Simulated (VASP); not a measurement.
# Th9Si7O32 (a cell with a defect) (Th_Si) in VASP: single point with PBEsol

Aim: the single point of Th9Si7O32 (a cell with a defect) (Th_Si) with PBEsol.

All numbers are computed with VASP 6.6.1; they aren't measurements. Logs are shortened: lines on timing, memory, paths and dates and some standing lists are left out, and cuts for length are marked.

### 1 The cell of the first run

The cell holds a defect, 48 atoms: a = 9.515 Å, b = 9.515 Å, c = 10.083 Å, α = 58.01°, β = 58.01°, γ = 63.99°.

### 2 Single point, PBEsol

INCAR

```
ALGO     = Normal         # electronic algorithm
EDIFF    = 1E-7           # SCF threshold, eV
ENCUT    = 520            # plane-wave cutoff, eV
GGA      = PS             # functional
ISIF     = 2              # what is computed and relaxed
ISMEAR   = 0              # smearing method
LASPH    = T              # aspherical terms in the spheres
LCHARG   = T              # write CHGCAR
LELF     = T              # ELF
LREAL    = Auto         
LVHAR    = T            
LWAVE    = F              # write WAVECAR
NBANDS   = 194            # bands
NELM     = 100            # most SCF steps
PREC     = Accurate       # precision mode
SIGMA    = 0.01           # smearing width, eV
```

KPOINTS

```
k-points
0
Gamma
  1 1 1
```

POSCAR

```
Th9Si7O32
1.0
    0.0000000000      7.1297548700      6.3016058400
    7.1297548700      0.0000000000      6.3016058400
    7.1297548700      7.1297548700      0.0000000000
Th Si O
9 7 32
Direct
   -0.0002287773      0.0013426892      0.5052348862
    0.2378612960      0.2377028214      0.7604932858
    0.4997175298      0.5013345543      0.0030781207
    0.7622173137      0.7642736260      0.2349998924
    0.0967321630      0.6246018560      0.3882859382
    0.3905436156      0.8746840014      0.6119046256
    0.6092441570      0.1275810580      0.8764974092
    0.9030250452      0.3778139408      0.1081550496
    0.5001003736      0.5007497958      0.4333366373
    0.0000762093      0.0009817888     -0.0108507607
    0.2530254180      0.2495318396      0.2550958026
    0.7464096373      0.7531625540      0.7565681240
    0.1431641537      0.6265087402      0.8610815809
    0.3683979235      0.8655868952      0.1404374322
    0.6314412502      0.1367183841      0.3730591607
    0.8566171051      0.3758625566      0.6300109826
    0.2399679970      0.4270927274      0.2547094920
    0.5146845136      0.6995292396      0.4752408371
    0.7478250595      0.9191004386      0.7653920096
    0.9878986932      0.1694743003      0.0047085562
    0.1435725784      0.7902020610      0.6831785805
    0.3599204822      0.0286779751      0.9673378885
    0.6121793876      0.3284485365      0.2210611773
    0.8514113972      0.5569151826      0.4649600695
    0.0295829586      0.3548514898      0.6388391536
    0.3140800767      0.6202698681      0.8684006194
    0.5435878435      0.8586985484      0.1408065740
    0.8028446758      0.1289362104      0.3790053257
    0.1722723764      0.9895639238      0.8214916161
    0.4305979211      0.2395713639      0.0896353739
    0.7613581169      0.4939466137      0.2955756053
    0.9079189255      0.7571608523      0.5775944229
    0.0915542055      0.2455127275      0.2415885619
    0.2386858507      0.5083004074      0.5498847752
    0.5688234375      0.7631649270      0.7586940205
    0.8277426856      0.0125366513      0.9824249761
    0.1967756659      0.8736814011      0.3097518051
    0.4562007093      0.1439853885      0.5415711333
    0.6857170481      0.3820908923      0.8020265608
    0.9701596836      0.6475895263      0.0217936002
    0.1484126878      0.4453407083      0.8720499040
    0.3878058558      0.6736861737      0.1611672017
    0.6399991823      0.9734154556      0.3548644407
    0.8562435868      0.2121646078      0.6161907359
    0.0123451568      0.8323891498      0.1609180959
    0.2517193638      0.0835186105      0.4312237557
    0.4852332943      0.3024350070      0.6887778636
    0.7594937127      0.5755627331      0.9206543696
```

Potentials or basis: VASP PAW PBE potentials, release 64 (Th, Si, O).

Command:

```bash
> cat potpaw_PBE.64/Th/POTCAR potpaw_PBE.64/Si/POTCAR potpaw_PBE.64/O/POTCAR > POTCAR
> mpirun -np 1 vasp_gam > vasp.out
```

OUTCAR:

```text
EDIFF = 1E-7
   ENCUT = 520
   GGA = PS
   ISIF = 2
   ISMEAR = 0
   LASPH = T
   LREAL = Auto
   NELM = 100
   PREC = Accurate

 ion  position               nearest neighbor table
   1  1.000  0.001  0.505-  44 2.34  21 2.34  37 2.35  28 2.35  33 2.45  32 2.45  46 2.46  19 2.46
                            11 3.16  12 3.16
   2  0.238  0.238  0.760-  34 2.31  47 2.33  38 2.36  20 2.37  29 2.39  41 2.40  22 2.41  25 2.42
                            10 2.99   9 3.37   8 3.69
   3  0.500  0.501  0.003-  39 2.32  26 2.32  23 2.41  42 2.41  30 2.43  35 2.43  48 2.46  17 2.46
                            11 3.14  12 3.14
   4  0.762  0.764  0.235-  31 2.31  18 2.33  27 2.36  45 2.37  36 2.39  24 2.40  43 2.41  40 2.42
                            10 2.99   9 3.38   5 3.69
   5  0.097  0.625  0.388-  34 2.19  24 2.31  32 2.32  45 2.36  17 2.39  25 2.50  37 2.52  42 2.53
                            16 3.08  14 3.24   4 3.69   9 3.69
   6  0.391  0.875  0.612-  18 2.25  46 2.33  35 2.37  29 2.40  21 2.44  26 2.45  43 2.47  38 2.54
                            13 3.12  15 3.17
   7  0.609  0.128  0.876-  47 2.25  19 2.33  30 2.37  36 2.40  44 2.44  39 2.45  22 2.47  27 2.54
                            16 3.12  14 3.17
   8  0.903  0.378  0.108-  31 2.19  41 2.31  33 2.32  20 2.36  48 2.39  40 2.50  28 2.52  23 2.53
                            13 3.08  15 3.24   2 3.69   9 3.69
   9  0.500  0.501  0.433-  31 2.10  34 2.10  47 2.22  18 2.22  42 2.86  23 2.86   2 3.37   4 3.38
                            15 3.40  14 3.40   8 3.69   5 3.69
  10  0.000  0.001  0.989-  36 1.63  29 1.63  45 1.64  20 1.64   2 2.99   4 2.99
  11  0.253  0.250  0.255-  33 1.63  46 1.63  17 1.64  30 1.64   3 3.14   1 3.16
  12  0.746  0.753  0.757-  32 1.63  19 1.63  48 1.64  35 1.64   3 3.14   1 3.16
  13  0.143  0.627  0.861-  40 1.61  21 1.64  26 1.64  41 1.65   8 3.08   6 3.12
  14  0.368  0.866  0.140-  22 1.62  37 1.63  27 1.64  42 1.66   7 3.17   5 3.24   9 3.40
  15  0.631  0.137  0.373-  43 1.62  28 1.63  38 1.64  23 1.66   6 3.17   8 3.24   9 3.40
  16  0.857  0.376  0.630-  25 1.61  44 1.64  39 1.64  24 1.65   5 3.08   7 3.12
  17  0.240  0.427  0.255-  11 1.64   5 2.39   3 2.46
  18  0.515  0.700  0.475-   9 2.22   6 2.25   4 2.33
  19  0.748  0.919  0.765-  12 1.63   7 2.33   1 2.46
  20  0.988  0.169  0.005-  10 1.64   8 2.36   2 2.37
  21  0.144  0.790  0.683-  13 1.64   1 2.34   6 2.44
  22  0.360  0.029  0.967-  14 1.62   2 2.41   7 2.47
  23  0.612  0.328  0.221-  15 1.66   3 2.41   8 2.53   9 2.86
  24  0.851  0.557  0.465-  16 1.65   5 2.31   4 2.40
  25  0.030  0.355  0.639-  16 1.61   2 2.42   5 2.50
  26  0.314  0.620  0.868-  13 1.64   3 2.32   6 2.45
  27  0.544  0.859  0.141-  14 1.64   4 2.36   7 2.54
  28  0.803  0.129  0.379-  15 1.63   1 2.35   8 2.52
  29  0.172  0.990  0.821-  10 1.63   2 2.39   6 2.40
[... 10 lines left out ...]
  40  0.970  0.648  0.022-  13 1.61   4 2.42   8 2.50
  41  0.148  0.445  0.872-  13 1.65   8 2.31   2 2.40
  42  0.388  0.674  0.161-  14 1.66   3 2.41   5 2.53   9 2.86
  43  0.640  0.973  0.355-  15 1.62   4 2.41   6 2.47
  44  0.856  0.212  0.616-  16 1.64   1 2.34   7 2.44
  45  0.012  0.832  0.161-  10 1.64   5 2.36   4 2.37
  46  0.252  0.084  0.431-  11 1.63   6 2.33   1 2.46
  47  0.485  0.302  0.689-   9 2.22   7 2.25   2 2.33
  48  0.759  0.576  0.921-  12 1.64   8 2.39   3 2.46

  LATTYP: Found a body centered tetragonal cell.
 ALAT       =    10.0829960335
 C/A-ratio  =     1.2499471028

  Lattice vectors:

 A1 = (   0.0000000000,  -7.1297548700,  -6.3016058400)
 A2 = (   0.0000000000,   7.1297548700,  -6.3016058400)
 A3 = (   7.1297548700,   0.0000000000,   6.3016058400)

Analysis of symmetry for initial positions (statically):
=====================================================================
 Subroutine PRICEL returns:
 Original cell was already a primitive cell.

 Routine SETGRP: Setting up the symmetry group for a
 body centered tetragonal supercell.

 Subroutine GETGRP returns: Found  1 space group operations
 (whereof  1 operations were pure point group operations)
 out of a pool of 16 trial point group operations.

The static configuration has the point symmetry C_1 .

Analysis of symmetry for dynamics (positions and initial velocities):
=====================================================================
 Subroutine PRICEL returns:
 Original cell was already a primitive cell.

[... 129 lines left out ...]

 KPOINTS: k-points

Automatic generation of k-mesh.
 Grid dimensions read from file:
 generate k-points for:    1    1    1

 Generating k-lattice:

  Cartesian coordinates                     Fractional coordinates (reciprocal lattice)
    -0.070128638  0.070128638  0.079344855     1.000000000  0.000000000  0.000000000
     0.070128638 -0.070128638  0.079344855     0.000000000  1.000000000  0.000000000
     0.070128638  0.070128638 -0.079344855     0.000000000  0.000000000  1.000000000

  Length of vectors
     0.127010463  0.127010463  0.127010463

  Shift w.r.t. Gamma in fractional coordinates (k-lattice)
     0.000000000  0.000000000  0.000000000

 Subroutine IBZKPT returns following result:
 ===========================================

 Found      1 irreducible k-points:

 Following reciprocal coordinates:
            Coordinates               Weight
  0.000000  0.000000  0.000000      1.000000
   k-points           NKPTS =      1   k-points in BZ     NKDIM =      1   number of bands    NBANDS=    194
   number of dos      NEDOS =    301   number of ions     NIONS =     48
   total plane-waves  NPLWV = 414720
   dimension x,y,z NGX =    72 NGY =   72 NGZ =   80
   dimension x,y,z NGXF=   144 NGYF=  144 NGZF=  160
   ions per type =               9   7  32
   NGX,Y,Z   is equivalent  to a cutoff of  12.58, 12.58, 13.19 a.u.
   NGXF,Y,Z  is equivalent  to a cutoff of  25.16, 25.16, 26.38 a.u.
 SYSTEM =  unknown system
   PREC   = accura    normal or accurate (medium, high low for compatibility)
   ISTART =      0    job   : 0-new  1-cont  2-samecut
   ICHARG =      2    charge: 1-file 2-atom 10-const
   ISPIN  =      1    spin polarized calculation?
   LNONCOLLINEAR =      F non collinear calculations
   LSORBIT =      F    spin-orbit coupling
   LASPH  =      T    aspherical Exc in radial PAW
   ENCUT  =  520.0 eV  38.22 Ry    6.18 a.u.  17.69 17.69 18.75*2*pi/ulx,y,z
   NELM   =    100;   NELMIN=  2; NELMDL= -5     # of ELM steps
   EDIFF  = 0.1E-06   stopping-criterion for ELM
   LREAL  =      T    real-space projection
   EDIFFG = 0.1E-05   stopping-criterion for IOM
   NSW    =      0    number of steps for IOM
   IBRION =     -1    ionic relax: 0-MD 1-quasi-New 2-CG
   NFREE  =      0    steps in history (QN), initial steepest desc. (CG)
   ISIF   =      2    stress and relaxation
   ISYM   =      2    0-nonsym 1-usesym 2-fastsym
   POTIM  = 0.5000    time-step for ionic-motion
   TEBEG  =    0.0;   TEEND  =   0.0 temperature during run
   PSTRESS=    0.0 pullay stress
   NELECT =     328.0000    total number of electrons
   NUPDOWN=      -1.0000    fix difference up-down
   EMIN   =  10.00;   EMAX   =-10.00  energy-range for DOS
   EFERMI =   0.00;   METHOD = LEGACY
   ISMEAR =     0;   SIGMA  =   0.01  broadening in eV -4-tet -1-fermi 0-gaus
   EFERMI_NEDOS =   21; number of points for ismear=-14 and -15
   IALGO  =     38    algorithm
   IMIX   =      4    mixing-type and parameters
     AMIX     =   0.40;   BMIX     =  1.00
     AMIX_MAG =   1.60;   BMIX_MAG =  1.00
  volume/ion in A,a.u.               =      13.35        90.07
  Fermi-wavevector in a.u.,A,eV,Ry     =   1.309652  2.474884 23.336561  1.715189
  Thomas-Fermi vector in A             =   2.440236
   LORBIT       =      0    0 simple, 1 ext, 2 COOP (PROOUT), +10 PAW based schemes
   GGA     = PS    functional components
   LHFCALC =     F    Hartree Fock is set to
   AEXX    =    0.0000 exact exchange contribution
   IVDW    =     0    specifies the selected vdW correction
   LEPSILON=     F    determine dielectric tensor
   LRPA    =     F    only Hartree local field effects (RPA)
 non-spin polarized calculation
 Gauss-broadening in eV      SIGMA  =   0.01
  energy-cutoff  :      520.00
  volume of cell :      640.66
 maximum number of plane-waves:      8620
 NGX is ok and might be reduce to    70
   NGX = 35   NGY = 35   NGZ = 37

 number of electron     328.0000011 magnetization

 Free energy of the ion-electron system (eV)
  ---------------------------------------------------
  ext. energy  EPLUGINS =         0.00000000
  ---------------------------------------------------
  free energy    TOTEN  =      -442.39506326 eV

  energy without entropy =     -442.39506326  energy(sigma->0) =     -442.39506326

 E-fermi :   3.7535     XC(G=0): -10.7650

 val. band max:        3.6413518366   @ k =   0.0000   0.0000   0.0000
 cond. band min:       8.4684542174   @ k =   0.0000   0.0000   0.0000
 fundamental gap:      4.8271023809
 Fermi energy:         3.7535499536

 k-point     1 :       0.0000    0.0000    0.0000
  band No.  band energies     occupation
      1     -33.1016      2.00000
      2     -32.9402      2.00000
      3     -32.8779      2.00000
      4     -32.8740      2.00000
      5     -32.7996      2.00000
      6     -32.7600      2.00000
[... 168 lines left out ...]
    175       8.9967      0.00000
    176       9.0138      0.00000
 [bands above 176 left out]

------------------------ aborting loop because EDIFF is reached ----------------------------------------

  FORCE on cell =-STRESS in cart. coord.  units (eV):
  Direction    XX          YY          ZZ          XY          YZ          ZX
  --------------------------------------------------------------------------------------
  -------------------------------------------------------------------------------------
  Total       15.1827008     15.1695479     41.9817298     -0.1033815      7.6349744     -7.6997542
  in kB       37.9690025     37.9361098    104.9881986     -0.2585373     19.0935965    -19.2555983
  external PRESSURE =      60.2977703 kB  Pullay stress =       0.0000000 kB

 VOLUME and BASIS-vectors are now :
 -----------------------------------------------------------------------------
  energy-cutoff  :      520.00
  volume of cell :      640.66
      direct lattice vectors                 reciprocal lattice vectors
     0.000000000  7.129754870  6.301605840    -0.070128638  0.070128638  0.079344855
     7.129754870  0.000000000  6.301605840     0.070128638 -0.070128638  0.079344855
     7.129754870  7.129754870  0.000000000     0.070128638  0.070128638 -0.079344855

 POSITION                                       TOTAL-FORCE (eV/Angst)
 -----------------------------------------------------------------------------------
      3.61177     10.73032      6.30863         0.000442      0.000515     -0.002145
      7.11689      7.11802      2.99682         0.007241     -0.006898      0.009140
      3.59634      3.58481      6.30824         0.006284      0.003756      0.001622
      7.12458      7.10991      9.61934        -0.005831      0.003814     -0.010388
      7.22164      3.45806      4.54556        -0.013576     -0.037672      0.029700
     10.59901      7.14721      7.97297         0.039351      0.009819      0.007211
[... 40 lines left out ...]
      7.06710      8.37041      4.96358         0.004891      0.008834      0.001199
     10.66766     11.97904      8.41300        -0.001606      0.069999     -0.044492
 -----------------------------------------------------------------------------------
    total drift:                               -0.011163     -0.006153     -0.004025

  FREE ENERGIE OF THE ION-ELECTRON SYSTEM (eV)
  ---------------------------------------------------
  free  energy   TOTEN  =      -442.3950632650 eV

  energy  without entropy=     -442.3950632650  energy(sigma->0) =     -442.39506326
```

Wall time 3.6 min (1 thread of Intel Xeon 6975P-C (Granite Rapids), shared host); peak memory 0.83 GiB.

What came out:

- Free energy: -442.3951 eV
- Pressure: 6.0 GPa
- Largest force: 0.115 eV/Å
- Band gap on the k mesh: 4.83 eV

Forces in eV/Å, atoms in the order of the input:
```
Th   0.000  0.001 -0.002
Th   0.007 -0.007  0.009
Th   0.006  0.004  0.002
Th  -0.006  0.004 -0.010
Th  -0.014 -0.038  0.030
Th   0.039  0.010  0.007
Th   0.006  0.039 -0.006
Th  -0.036 -0.010 -0.027
Th  -0.031 -0.032  0.000
Si   0.005  0.003  0.000
Si   0.002 -0.001 -0.001
Si   0.002  0.002  0.000
Si  -0.037  0.003  0.012
Si  -0.005  0.005 -0.010
Si   0.004 -0.008  0.012
Si   0.001 -0.034 -0.013
O    0.071 -0.002  0.043
O    0.007  0.008 -0.003
O    0.066  0.005  0.039
O    0.078  0.000  0.025
O   -0.008 -0.063  0.036
O   -0.005 -0.084  0.043
O    0.010 -0.058  0.037
O    0.006 -0.068  0.021
O   -0.006  0.102  0.052
O    0.002  0.061  0.032
O   -0.002  0.058  0.044
O   -0.003  0.062  0.043
O   -0.083  0.000  0.036
O   -0.070  0.008  0.040
O   -0.016  0.058  0.061
O   -0.065 -0.009  0.043
O   -0.008 -0.060 -0.039
O    0.056 -0.011 -0.058
O    0.007 -0.067 -0.036
O    0.002 -0.088 -0.036
O    0.061 -0.005 -0.043
O    0.060  0.001 -0.049
O    0.056 -0.001 -0.030
O    0.099 -0.005 -0.055
O   -0.067  0.004 -0.019
O   -0.059  0.007 -0.037
O   -0.082 -0.003 -0.045
O   -0.065 -0.011 -0.036
O    0.003  0.075 -0.027
O    0.007  0.066 -0.037
O    0.005  0.009  0.001
O   -0.002  0.070 -0.044
```

Stress tensor (GPa, compression positive):
```
 3.80 -0.03 -1.93
-0.03  3.79  1.91
-1.93  1.91 10.50
```

Levels at points of the mesh, in eV from the valence-band top:
```csv
k point,band 161,band 162,band 163,band 164,band 165,band 166,band 167,band 168
"(0.00, 0.00, 0.00)",-0.38,-0.30,-0.23,0.00,4.83,4.87,4.93,5.08
```

Caveat: the k points lie up to 0.80 Å⁻¹ apart; the PAW data sets were made with another functional, which shifts forces and pressure a little; spin-orbit coupling is left out, which moves the levels of the heavy elements.
